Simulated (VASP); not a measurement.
**FeI2 with r2SCAN: from relaxation to properties**

Wanted: the relaxed cell of FeI2 and its properties. The steps: magnetic order: ferromagnetic, magnetic order: antiferromagnetic, q = (0, 0, 1/2), magnetic order: antiferromagnetic, q = (1/2, 1/2, 1/2), magnetic order: antiferromagnetic, q = (1/2, 1/2, 0), the orders side by side, relaxing cell and atoms (r2SCAN), second relaxation, single point with fields (r2SCAN), bands along the symmetry lines (r2SCAN), total and projected DOS (r2SCAN), electric field gradients (r2SCAN), volume scan with r2SCAN, fit for r2SCAN and ionic relaxation at fixed cell (r2SCAN), changed input. The start is a cell from a database of measured crystal structures.

Calculated with VASP 6.6.1; r2SCAN, spin-polarised from a ferromagnetic start (one magnetic atom a cell); plane waves and PAW (Fe, I), in the first sound run; inputs show where later runs differ.

The database entry behind the starting cell has ideal inner coordinates that were not refined, so it need not match the best structure at ambient conditions.

**1. The structure**

The structure is trigonal, space group P-3m1 (No. 164). Conventional cell: a = 4.040 Å, b = 4.040 Å, c = 6.750 Å, α = 90.00°, β = 90.00°, γ = 120.00°. Nearest to Fe lie 6 I at 2.88 Å. Nearest to I lie 3 Fe at 2.88 Å. Farther neighbours and most contacts between anions are not listed.

Coordinates:

```cif
data_structure
_symmetry_space_group_name_H-M 'P 1'
_symmetry_Int_Tables_number 1
_cell_length_a 4.0400
_cell_length_b 4.0400
_cell_length_c 6.7500
_cell_angle_alpha 90.000
_cell_angle_beta 90.000
_cell_angle_gamma 120.000
_cell_volume 95.41
loop_
_atom_site_label
_atom_site_type_symbol
_atom_site_fract_x
_atom_site_fract_y
_atom_site_fract_z
_atom_site_occupancy
Fe1 Fe 0.00000 0.00000 0.00000 1
I2 I 0.33333 0.66667 0.25000 1
I3 I 0.66667 0.33333 0.75000 1
```

**2. Magnetic order: ferromagnetic**

The properties of a magnet depend on its order, so a few collinear patterns are compared first on the cell as listed, beginning with all moments parallel. r2SCAN adds the kinetic-energy density, costs more than a GGA and is run with LASPH.

Input file INCAR:

```
SYSTEM = FeI2
PREC = Accurate
ENCUT = 400
EDIFF = 1E-06
NELM = 100
ISMEAR = 0
SIGMA = 0.05
LREAL = .FALSE.
ALGO = Normal
METAGGA = R2SCAN
LASPH = .TRUE.
NBANDS = 20
ISPIN = 2
MAGMOM = 3 0 0
LMAXMIX = 4
LORBIT = 11
LWAVE = .FALSE.
LCHARG = .FALSE.
KPAR = 8
ISIF = 2
```

Input file POSCAR:

```
FeI2
1.0
    4.0400000000      0.0000000000      0.0000000000
   -2.0200000000      3.4987426313      0.0000000000
    0.0000000000      0.0000000000      6.7500000000
Fe I
1 2
Direct
    0.0000000000      0.0000000000      0.0000000000
    0.3333333333      0.6666666667      0.2500000000
    0.6666666667      0.3333333333      0.7500000000
```

Input file KPOINTS:

```
Automatic mesh
0
Gamma
6 6 4
0 0 0
```

PAW data sets: Fe and I (PBE family, release 64).

The run is started by

```sh
$ mpirun -np 8 vasp_std
```

Log:

```text
[banner, memory and clock lines left out]
running    8 mpi-ranks, on    1 nodes
 distrk:  each k-point on    1 cores,    8 groups
 distr:  one band on    1 cores,    1 groups

 POSCAR found type information on POSCAR FeI
 POSCAR found :  2 types and       3 ions
|                                                                             |
|           W    W    AA    RRRRR   N    N  II  N    N   GGGG   !!!           |
|           W    W   A  A   R    R  NN   N  II  NN   N  G    G  !!!           |
|           W    W  A    A  R    R  N N  N  II  N N  N  G       !!!           |
|           W WW W  AAAAAA  RRRRR   N  N N  II  N  N N  G  GGG   !            |
|           WW  WW  A    A  R   R   N   NN  II  N   NN  G    G                |
|           W    W  A    A  R    R  N    N  II  N    N   GGGG   !!!           |
|                                                                             |
|     For optimal performance we recommend to set                             |
|       NCORE = 2 up to number-of-cores-per-socket                            |
|     NCORE specifies how many cores store one orbital (NPAR=cpu/NCORE).      |
|     This setting can greatly improve the performance of VASP for DFT.       |
|     The default, NCORE=1 might be grossly inefficient on modern             |
|     multi-core architectures or massively parallel machines. Do your        |
|     Unfortunately you need to use the default for GW and RPA                |
|     calculations (for HF NCORE is supported but not extensively tested      |
|     yet).                                                                   |
|                                                                             |

|                                                                             |
|               ----> ADVICE to this user running VASP <----                  |
|                                                                             |
|     You enforced a specific xc type in the INCAR file but a different       |
|     [... a line on the potential file left out ...]
|     I HOPE YOU KNOW WHAT YOU ARE DOING!                                     |
|                                                                             |

 LDA part: xc-table for (None), standard interpolation
 POSCAR, INCAR and KPOINTS ok, starting setup
 FFT: planning ... GRIDC
 FFT: planning ... GRID_SOFT
 FFT: planning ... GRID
 WAVECAR not read
 entering main loop
       N       E                     dE             d eps       ncg     rms          rms(c)
DAV:   1     0.664695157032E+02    0.66470E+02   -0.74278E+03  1928   0.773E+02
DAV:   2    -0.583099461402E+02   -0.12478E+03   -0.11666E+03  1996   0.185E+02
DAV:   3    -0.684463190440E+02   -0.10136E+02   -0.10004E+02  2576   0.626E+01
DAV:   4    -0.687184743541E+02   -0.27216E+00   -0.27192E+00  2452   0.107E+01
DAV:   5    -0.687244870479E+02   -0.60127E-02   -0.60123E-02  2508   0.159E+00    0.137E+01
DAV:   6    -0.667999335626E+02    0.19246E+01   -0.29318E+01  2300   0.739E+01    0.322E+01
DAV:   7    -0.641003196496E+02    0.26996E+01   -0.14902E+01  2260   0.616E+01    0.838E+00
DAV:   8    -0.641563372425E+02   -0.56018E-01   -0.10141E+00  2632   0.129E+01    0.414E+00
DAV:   9    -0.641289361556E+02    0.27401E-01   -0.42786E-01  2764   0.106E+01    0.226E+00
DAV:  10    -0.642877464137E+02   -0.15881E+00   -0.12057E+00  2948   0.585E+00    0.260E+00
DAV:  11    -0.643051394391E+02   -0.17393E-01   -0.44839E-02  2424   0.202E+00    0.226E+00
DAV:  12    -0.643245479289E+02   -0.19408E-01   -0.43762E-02  2416   0.271E+00    0.141E+00
DAV:  13    -0.643337692763E+02   -0.92213E-02   -0.34464E-02  2604   0.349E+00    0.402E-01
DAV:  14    -0.643354881191E+02   -0.17188E-02   -0.96102E-03  2932   0.130E+00    0.292E-01
DAV:  15    -0.643354533502E+02    0.34769E-04   -0.10915E-03  2508   0.294E-01    0.273E-01
DAV:  16    -0.643355868160E+02   -0.13347E-03   -0.16337E-04  2280   0.122E-01    0.149E-01
DAV:  17    -0.643357165954E+02   -0.12978E-03   -0.69651E-04  2488   0.498E-01    0.654E-02
DAV:  18    -0.643357272301E+02   -0.10635E-04   -0.10316E-04  2464   0.118E-01    0.272E-02
DAV:  19    -0.643357236440E+02    0.35861E-05   -0.11355E-05  2548   0.653E-02    0.785E-03
DAV:  20    -0.643357240969E+02   -0.45288E-06   -0.22395E-06  1856   0.150E-02
   1 F= -.64335724E+02 E0= -.64335724E+02  d E =-.668621E-18  mag=     4.0001
```

Wall time 2.3 min (8 MPI ranks of AMD EPYC 7R43, shared host); peak memory 1.9 GiB; 17 min of CPU time.

Lines that name or quote the potential files are left out of all logs, and their timing lines are given in words.

From OUTCAR (step 2):

```text
ion  position               nearest neighbor table
   1  0.000  0.000  0.000-   2 2.88   3 2.88   3 2.88   2 2.88   3 2.88   2 2.88
   2  0.333  0.667  0.250-   1 2.88   1 2.88   1 2.88
   3  0.667  0.333  0.750-   1 2.88   1 2.88   1 2.88

  LATTYP: Found a hexagonal cell.
 ALAT       =     4.0400000000
 C/A-ratio  =     1.6707920792

 Subroutine GETGRP returns: Found 12 space group operations
 (whereof 12 operations were pure point group operations)

The static configuration has the point symmetry D_3d.

 Found     24 irreducible k-points:

   k-points           NKPTS =     24   k-points in BZ     NKDIM =     24   number of bands    NBANDS=     20

   dimension x,y,z NGX =    28 NGY =   28 NGZ =   48
   dimension x,y,z NGXF=    56 NGYF=   56 NGZF=   96

   ENCUT  =  400.0 eV  29.40 Ry    5.42 a.u.   6.59  6.59 11.01*2*pi/ulx,y,z

   NELECT =      22.0000    total number of electrons

 k-points in reciprocal lattice and weights: Automatic mesh
   0.00000000  0.00000000  0.00000000       0.007
   0.16666667 -0.00000000  0.00000000       0.042
   0.33333333  0.00000000  0.00000000       0.042
   0.50000000  0.00000000  0.00000000       0.021
   0.16666667  0.16666667  0.00000000       0.042
   0.33333333  0.16666667  0.00000000       0.083
   0.33333333  0.33333333  0.00000000       0.014
   0.00000000  0.00000000  0.25000000       0.014
   0.16666667 -0.00000000  0.25000000       0.042
[...]
0.33333333  0.16666667  0.50000000       0.083
   0.33333333  0.33333333  0.50000000       0.014

 average (electrostatic) potential at core
       1 -51.2895       2 -96.9530       3 -96.9530

 E-fermi :   4.0161

 spin component 1
 k-point     1 :       0.0000    0.0000    0.0000
  band No.  band energies     occupation
    ...
      9       2.5647      1.00000
     10       2.6466      1.00000
     11       2.6467      1.00000
     12       3.0422      1.00000
     13       3.0422      1.00000
     14       7.0373      0.00000
     15       8.3434      0.00000
     16      10.1594      0.00000
     17      10.1595      0.00000
     18      11.8762      0.00000
    ...

 k-point     2 :       0.1667   -0.0000    0.0000
  band No.  band energies     occupation
    ...
      9       1.6244      1.00000
     10       2.1010      1.00000
     11       2.1831      1.00000
     12       2.7950      1.00000
     13       3.1185      1.00000
     14       7.8423      0.00000
     15       8.9514      0.00000
     16       9.7731      0.00000
     17      10.5114      0.00000
     18      11.2891      0.00000
    ...

 k-point     3 :       0.3333    0.0000    0.0000
  band No.  band energies     occupation
    ...
      9       0.7690      1.00000
     10       1.4126      1.00000
     11       1.5105      1.00000
     12       2.6442      1.00000
     13       3.0776      1.00000
     14       7.1451      0.00000
     15       8.9352      0.00000
     16       9.5280      0.00000
     17      10.3597      0.00000
     18      11.0215      0.00000
    ...

 k-point     4 :       0.5000    0.0000    0.0000
  band No.  band energies     occupation
    ...
      9       0.4309      1.00000
     10       1.1299      1.00000
     11       1.1987      1.00000
     12       2.4207      1.00000
     13       3.0408      1.00000
     14       6.7042      0.00000
     15       8.7098      0.00000
     16       9.1195      0.00000
     17      10.1316      0.00000
     18      11.2559      0.00000
    ...

 k-point     5 :       0.1667    0.1667    0.0000
  band No.  band energies     occupation
    ...
      9       0.7589      1.00000
     10       1.4931      1.00000
     11       2.1051      1.00000
     12       2.3608      1.00000
     13       2.8949      1.00000
     14       7.6951      0.00000
     15       9.6496      0.00000
     16      10.0782      0.00000
     17      10.5338      0.00000
     18      10.6097      0.00000
    ...

 k-point     6 :       0.3333    0.1667    0.0000
  band No.  band energies     occupation
    ...
      9       0.4018      1.00000
     10       1.1808      1.00000
     11       1.3180      1.00000
     12       2.1931      1.00000
     13       2.5134      1.00000
     14       6.8932      0.00000
     15       9.7808      0.00000
     16       9.8855      0.00000
     17      10.3162      0.00000
     18      11.3196      0.00000
    ...

  Total       -0.2741581     -0.2741581     -0.9160542      0.0000000     -0.0000000      0.0000000
  in kB       -4.6037804     -4.6037804    -15.3827730      0.0000000     -0.0000000      0.0000000
  external PRESSURE =      -8.1967780 kB  Pullay stress =       0.0000000 kB

  energy-cutoff  :      400.00
  volume of cell :       95.41
      direct lattice vectors                 reciprocal lattice vectors
     4.040000000  0.000000000  0.000000000     0.247524752  0.142908482  0.000000000
    -2.020000000  3.498742631  0.000000000     0.000000000  0.285816965  0.000000000
     0.000000000  0.000000000  6.750000000     0.000000000  0.000000000  0.148148148

 POSITION                                       TOTAL-FORCE (eV/Angst)
 -----------------------------------------------------------------------------------
      0.00000      0.00000      0.00000        -0.000000      0.000000      0.000000
     -0.00000      2.33250      1.68750         0.000000     -0.000000     -0.548225
      2.02000      1.16625      5.06250        -0.000000      0.000000      0.548225
 -----------------------------------------------------------------------------------
    total drift:                               -0.000000     -0.000000     -0.000000

  FREE ENERGIE OF THE ION-ELECTRON SYSTEM (eV)
  ---------------------------------------------------
  free  energy   TOTEN  =       -64.3357240969 eV

  energy  without entropy=      -64.3357240969  energy(sigma->0) =      -64.33572410

 total charge
# of ion       s       p       d       tot
------------------------------------------
    1        0.268   0.252   6.006   6.526
    2        1.512   2.820   0.021   4.352
    3        1.512   2.820   0.021   4.352
--------------------------------------------------
tot          3.291   5.892   6.048  15.231

 magnetization (x)
# of ion       s       p       d       tot
------------------------------------------
    1        0.034   0.019   3.482   3.535
    2        0.009   0.118   0.001   0.128
    3        0.009   0.118   0.001   0.128
--------------------------------------------------
tot          0.053   0.255   3.484   3.792

[... 6 further parts left out ...]
```

The gap is read on the k-mesh alone, so it is an upper bound where the band edges lie off the mesh. The PAW data sets were made with PBE, which is usual practice but a small mismatch for other functionals.

Numbers from this step:

```
SCF cycles                                        : 20
electrons                                         : 22
bands                                             : 20
irreducible k-points                              : 24
symmetry operations                               : 12
free energy (TOTEN)                               : -64.3357 eV
Fermi energy                                      : 4.016 eV
pressure                                          : -0.8197 GPa
moment of the cell, from the last line of the log : 4.000 μB
metallic                                          : no
valence top at k                                  : 0.1667, 0.1667, 0.5
conduction bottom at k                            : 0.3333, 0.1667, 0
least direct gap at k                             : 0.1667, 0.1667, 0.5
gap on the k-mesh                                 : 0.6476 eV
least direct gap on the k-mesh                    : 0.6880 eV
```

Spin moment in the PAW sphere by atom:

```csv
atom,spin moment in the PAW sphere (μB)
Fe1,3.54
I2,0.13
I3,0.13
```

Force by atom:

```csv
atom,x (eV/Å),y (eV/Å),z (eV/Å),size
Fe1,0.000,0.000,0.000,0.000
I2,0.000,0.000,-0.548,0.548
I3,0.000,0.000,0.548,0.548
```

The run ends ferromagnetic with a largest moment of 3.54 μB, and the mesh shows a gap of 0.65 eV.

(Continued in part 2 of 9.)

[Lines on the potential files, build, host, timing and source positions are cut from VASP's logs without a mark.]

[Logs are printed without paths, hosts, clocks, repeated set-up lines and the standing remarks that a program may print on its own settings, such as how far it seeks lower states.]

[Hosts, paths, dates, database ids (printed as entryN), source tags and the programs' standing remarks are cut or masked in the printed files.]

[A measured line is paired with the nearest computed mode of its activity, which favours agreement.]

[In band tables of VASP the shares of atoms and orbitals are scaled to a sum of 1 inside the atoms' spheres.]
